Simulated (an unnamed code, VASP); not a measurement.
# Cross-check of CaSe between VASP and the unnamed code, part 2 of 2

One calculation is typed for both programs; each brings its own data sets. How far apart do they land? The cell is taken from a series of runs on this material, whose earlier steps may have relaxed, scaled, displaced or heated it; both programs get it as it stands.

VASP 6.6.1 and the unnamed code.

So far: The structure; VASP: dielectric response, LDA.

### 3. The unnamed code: dielectric response, LDA

Level of this step: the unnamed code beside VASP: Kohn-Sham DFT, plane waves, LDA (unnamed code).

The unnamed code runs on its default PAW (the set named soft_2) files.

The same cell, functional (in two slightly different forms) and mesh now go to the unnamed code, which takes its cutoff from its data sets.

input.yaml reads:

```yaml
crystal:
  lattice:
    - [0.0, 2.956, 2.956]
    - [2.956, 0.0, 2.956]
    - [2.956, 2.956, 0.0]
  atoms:
    - { symbol: Ca, position: [0.0, 0.0, 0.0] }
    - { symbol: Se, position: [0.5, 0.5, 0.5] }
kpoints:
  mp_grid: { grid: [6, 6, 6] }
hamiltonian:
  xc: lda
scf:
  occupations: { method: fixed }
dielectric: {}
```

On the command line:

```bash
> dft run input.yaml --threads 4 --pin off --max-ram 5529MiB --backend cpu --events-out ev --progress --plain --runs-dir out
```

Numbers of over 12 decimals in the logs are rounded to 6 here.

What it wrote:

```text
Engine: dft, aarch64-unknown-linux-gnu
Pseudopotentials: kind: paw
Pseudopotential: Ca, paw, valence charge 10, recommended cutoff 420 eV (normal), Ca.paw
Pseudopotential: Se, paw, valence charge 16, recommended cutoff 420 eV (normal), Se.paw
Functional definition: SPW92
  exchange = slater_x
  correlation = pw_c
Crystal: 2 atoms, lattice volume = 51.659 Å³
Basis set: ecut = 420 eV, 965 PW (Γ), exchange–correlation on 60×60×60 points (8 copies of the dense FFT grid, shifted against one another)
Bands: 17, of which v1, the nominal top of the filled ones, is band 13 counted from 1 (12 counted from 0)
Symmetry: 48 space group operations
k-points: 30 of 216 (irreducible under 8 space group operations, time reversal used)
Non-local potential: Ca, projectors of the file, l = 0: 3, l = 1: 2, l = 2: 2
Non-local potential: Se, projectors of the file, l = 0: 2, l = 1: 2, l = 2: 3, l = 3: 1
PAW form: soft (Blöchl's): semilocal exchange-correlation on the pseudo side does not see the compensation charge
PAW frozen core: Ca, regenerated for the run's functional, and the local potential with it (the file was generated under x = pbe(κ = 0.804, μ = 0.219515), c = pbe(β = 0.066725))
PAW frozen core: Se, regenerated for the run's functional, and the local potential with it (the file was generated under x = pbe(κ = 0.804, μ = 0.219515), c = pbe(β = 0.066725))
PAW one-centre angular grid: Ca, 110 points (default); XC on 64 Gauss nodes
PAW one-centre angular grid: Se, 590 points (default); XC on 64 Gauss nodes
Initial density: superposition of atomic densities (neutral atoms: chi_scale 0, normalization atom), corrected by the library's trained network
Initial wavefunctions: pseudopotential atomic-orbital guess
Functional: x = slater, c = lda
SCF iter   1: F=—  HF=-7160.060431 eV  |F-HF|=—  |Δ(HF+E_count)|=         —  Δρ=4.74e-3  dr2=6.11e-3  ethr=1.77e-3  ⟨swp⟩=4.1  Hψ=2448  notcnv=0  defer=14
preconditioner: auto → none  [insulator: Δε(μ)=1.859 eV  Ē_g=8.808 eV  n_scr=14 (ndim 8)  ℏωp=14.6 eV  f_vac=0.000  ε∞_Penn≈3.8]
SCF iter   2: F=—  HF=-7160.059056 eV  |F-HF|=—  |Δ(HF+E_count)|=   1.38e-3  Δρ=2.25e-3  dr2=1.23e-3  ethr=2.35e-5  ⟨swp⟩=2.9  Hψ=1046  notcnv=0  defer=53
SCF iter   3: F=—  HF=-7160.058962 eV  |F-HF|=—  |Δ(HF+E_count)|=   9.43e-5  Δρ=5.07e-4  dr2=1.34e-4  ethr=4.73e-6  ⟨swp⟩=2.0  Hψ=659  notcnv=0  defer=56
SCF iter   4: F=—  HF=-7160.058917 eV  |F-HF|=—  |Δ(HF+E_count)|=   4.47e-5  Δρ=1.15e-4  dr2=7.87e-6  ethr=5.14e-7  ⟨swp⟩=2.2  Hψ=813  notcnv=0  defer=56
SCF iter   5: F=—  HF=-7160.058916 eV  |F-HF|=—  |Δ(HF+E_count)|=   1.78e-6  Δρ=1.64e-5  dr2=6.53e-8  ethr=3.03e-8  ⟨swp⟩=2.0  Hψ=900  notcnv=0  defer=2
SCF iter   6: F=—  HF=-7160.058914 eV  |F-HF|=—  |Δ(HF+E_count)|=   1.73e-6  Δρ=5.13e-6  dr2=5.91e-9  ethr=2.51e-10  ⟨swp⟩=2.0  Hψ=900  notcnv=0
SCF iter   7: F=—  HF=-7160.058914 eV  |F-HF|=—  |Δ(HF+E_count)|=  3.62e-10  Δρ=9.10e-7  dr2=1.88e-10  ethr=2.27e-11  ⟨swp⟩=2.0  Hψ=600  notcnv=0
SCF iter   8: F=-7160.058914 eV  HF=-7160.058914 eV  |F-HF|=0.00e0  |Δ(HF+E_count)|=  1.09e-11  Δρ=6.79e-8  dr2=1.12e-12  ethr=1.00e-12  ⟨swp⟩=4.4  Hψ=1776  notcnv=0
SCF 1 converged in 8 iterations: F = -7160.058914 eV  dr2 = 1.12e-12
  greatest PAW one-centre occupation: 1.000 electrons in one spin orbital (limit 2), on the Se atom at site 1 (counted from 0), in its partial waves of l = 2
NSCF: frozen V_eff on 2 k-points
DFPT response loops at Γ: preconditioner auto → none (the input reference at scf.mixing.eps_inf says where Resta's filter doesn't serve); β = 0.50; Broyden in place of MSR1
── the response to a field inside a basis, on 6×6×6 k-points: an SCF that follows is theirs, and a resumed run solves both again ──
Bands: 14, of which v1, the nominal top of the filled ones, is band 13 counted from 1 (12 counted from 0)
k-points: 28 of 216 (irreducible under 12 space group operations)
Initial density: handed on by an earlier stage of this run
Initial wavefunctions: pseudopotential atomic-orbital guess (no wavefunctions were taken with the density)
Eigensolver: Dense (28 Hₖ)
SCF iter   1: F=—  HF=-7160.057328 eV  |F-HF|=—  |Δ(HF+E_count)|=         —  Δρ=1.02e-4  dr2=3.31e-6  ethr=1.00e-1
preconditioner: auto → none  [insulator: Δε(μ)=2.211 eV  Ē_g=7.580 eV  n_scr=14 (ndim 8)  ℏωp=14.6 eV  f_vac=0.000  ε∞_Penn≈4.7]
SCF iter   2: F=—  HF=-7160.057327 eV  |F-HF|=—  |Δ(HF+E_count)|=   1.07e-6  Δρ=4.90e-5  dr2=6.53e-7  ethr=1.27e-8
SCF iter   3: F=—  HF=-7160.057327 eV  |F-HF|=—  |Δ(HF+E_count)|=   5.56e-8  Δρ=2.34e-5  dr2=1.28e-7  ethr=2.51e-9
SCF iter   4: F=-7160.057327 eV  HF=-7160.057327 eV  |F-HF|=9.42e-10  |Δ(HF+E_count)|=   3.57e-8  Δρ=2.85e-6  dr2=1.47e-9  ethr=4.93e-10
SCF 1 converged in 4 iterations: F = -7160.057327 eV  dr2 = 1.47e-9
DFPT response loops at Γ: mixed as the last ones told, above
SCF converged after 8 iterations
Free energy (F): -7160.058914 eV
Harris-Foulkes:  -7160.058914 eV  (|F-HF|=0.00e0)
Internal energy: -7160.058914 eV  (E = F + TS)
E sigma→0 (E₀):  -7160.058914 eV
Fermi energy:    6.828430 eV
--- Per-component energies (eV) ---
  E_band       = -518.344520
  E_kinetic    = 398.241712
  E_local      = -3212.849254  (includes V_loc(G=0)·N_el)
  E_nonlocal   = -523.253389
  E_hartree    = 1470.635149
  E_xc         = -240.284143
  E_vxc        = -270.432283  (∫ρ·V_xc dr)
  E_paw        = -2642.614561  (= ΣΔE_a)
  E_vpaw       = 148.678957  (= ΣTr[D̂ρ^β])
  E_aug_tail   = -0.000603  (compensation charges beyond the density's cutoff)
  E_ewald      = -2412.434353
  E_core_change = 2.500528  (= ΣΔE_core)
  E_smearing   = -0.000000  (= −TS)
  E_closure    = -0.000000  (closes the sum)
  Σ components = -7160.058914   (vs F -7160.058914, Δ=0.00e0)
--- Band table (eV; the first three rows and the last of 30) ---
  k-point 0: bands = [... 9 lower, -5.0446, 6.8284, 6.8284, 6.8284, 9.9223, 10.3835, 10.3835, 10.3835]
  k-point 1: bands = [... 9 lower, -4.8835, 5.6023, 6.4279, 6.4279, 10.2860, 10.7422, 10.7422, 11.4574]
  k-point 2: bands = [... 9 lower, -4.5352, 4.0906, 5.8405, 5.8405, 10.6135, 11.5642, 11.5642, 12.7708]
  k-point 29: bands = [... 9 lower, -4.4014, 4.5196, 5.2261, 5.2880, 10.0089, 11.8676, 12.0331, 12.5109]
--- Dielectric response (ions clamped): 3 representative field directions + reference, inside a basis on a mesh of 216 k-points (Σ response iterations 15) ---
  ε∞ (high-frequency dielectric tensor):
        5.842808    -0.000000    -0.000000
       -0.000000     5.842808    -0.000000
       -0.000000    -0.000000     5.842808
  Born effective charges Z* (e; rows j = field, columns β = displacement):
    site 0:
         2.37311   -0.00000    0.00000
         0.00000    2.37311   -0.00000
        -0.00000    0.00000    2.37311
    site 1:
        -2.37311    0.00000   -0.00000
        -0.00000   -2.37311    0.00000
         0.00000   -0.00000   -2.37311
  Z* charge neutrality: 1.323e-3 e pre-enforcement
  solved inside a basis spanned on kpoints, on 6×6×6 k-points, its susceptibility summed on 10×10×10: ε∞ is read to err by 1.5e-2, Z* by 1.8e-2 e (field_mesh: kpoints solves on kpoints); Z* is corrected for what the basis lacks
```

Wall time 7.5 s (4 threads of Arm Neoverse V2, shared host); peak memory 0.39 GiB.

### 4. Differences

Known differences besides the potentials themselves: the two LDA forms differ slightly; fixed occupations in the unnamed code, narrow Gaussian smearing in VASP; VASP's response is taken on the typed mesh, the unnamed code refines its own for the field response alone; the data sets hold 26 valence electrons in the unnamed code (on its default PAW (the set named soft_2) files) and 16 in VASP; the cutoff is 420 eV in the unnamed code and 400 eV in VASP; VASP's log shows a relativistic correction to its local exchange, the unnamed code's none. Total energies have different zeros and are not compared.

Compared:

```csv
quantity,unnamed code,VASP,difference
ε∞ xx,5.84,6.00,-2.64 %
ε∞ yy,5.84,6.00,-2.64 %
ε∞ zz,5.84,6.00,-2.64 %
```

### 5. Results

```json
{
 "difference in ε∞ xx (dielectric response, LDA)": "-2.6 %"
}
```

In words: The difference in ε∞ xx is -2.6 % (dielectric response, LDA), within the 5 % picked in this series as the mark of a large difference. The data sets hold unlike numbers of valence electrons (26 in the unnamed code and 16 in VASP), so part of the differences may come from the potentials. How closely two codes agree says nothing of how well the functional describes the real material.

[Lines on the potential files, build, host, timing and source positions are cut from VASP's logs without a mark.]

[Logs are printed without paths, hosts, clocks, repeated set-up lines and the standing remarks that a program may print on its own settings, such as how far it seeks lower states.]

[Hosts, paths, dates, database ids (printed as entryN), source tags and the programs' standing remarks are cut or masked in the printed files.]

[VASP runs that did not converge can be left out without a line of their own.]
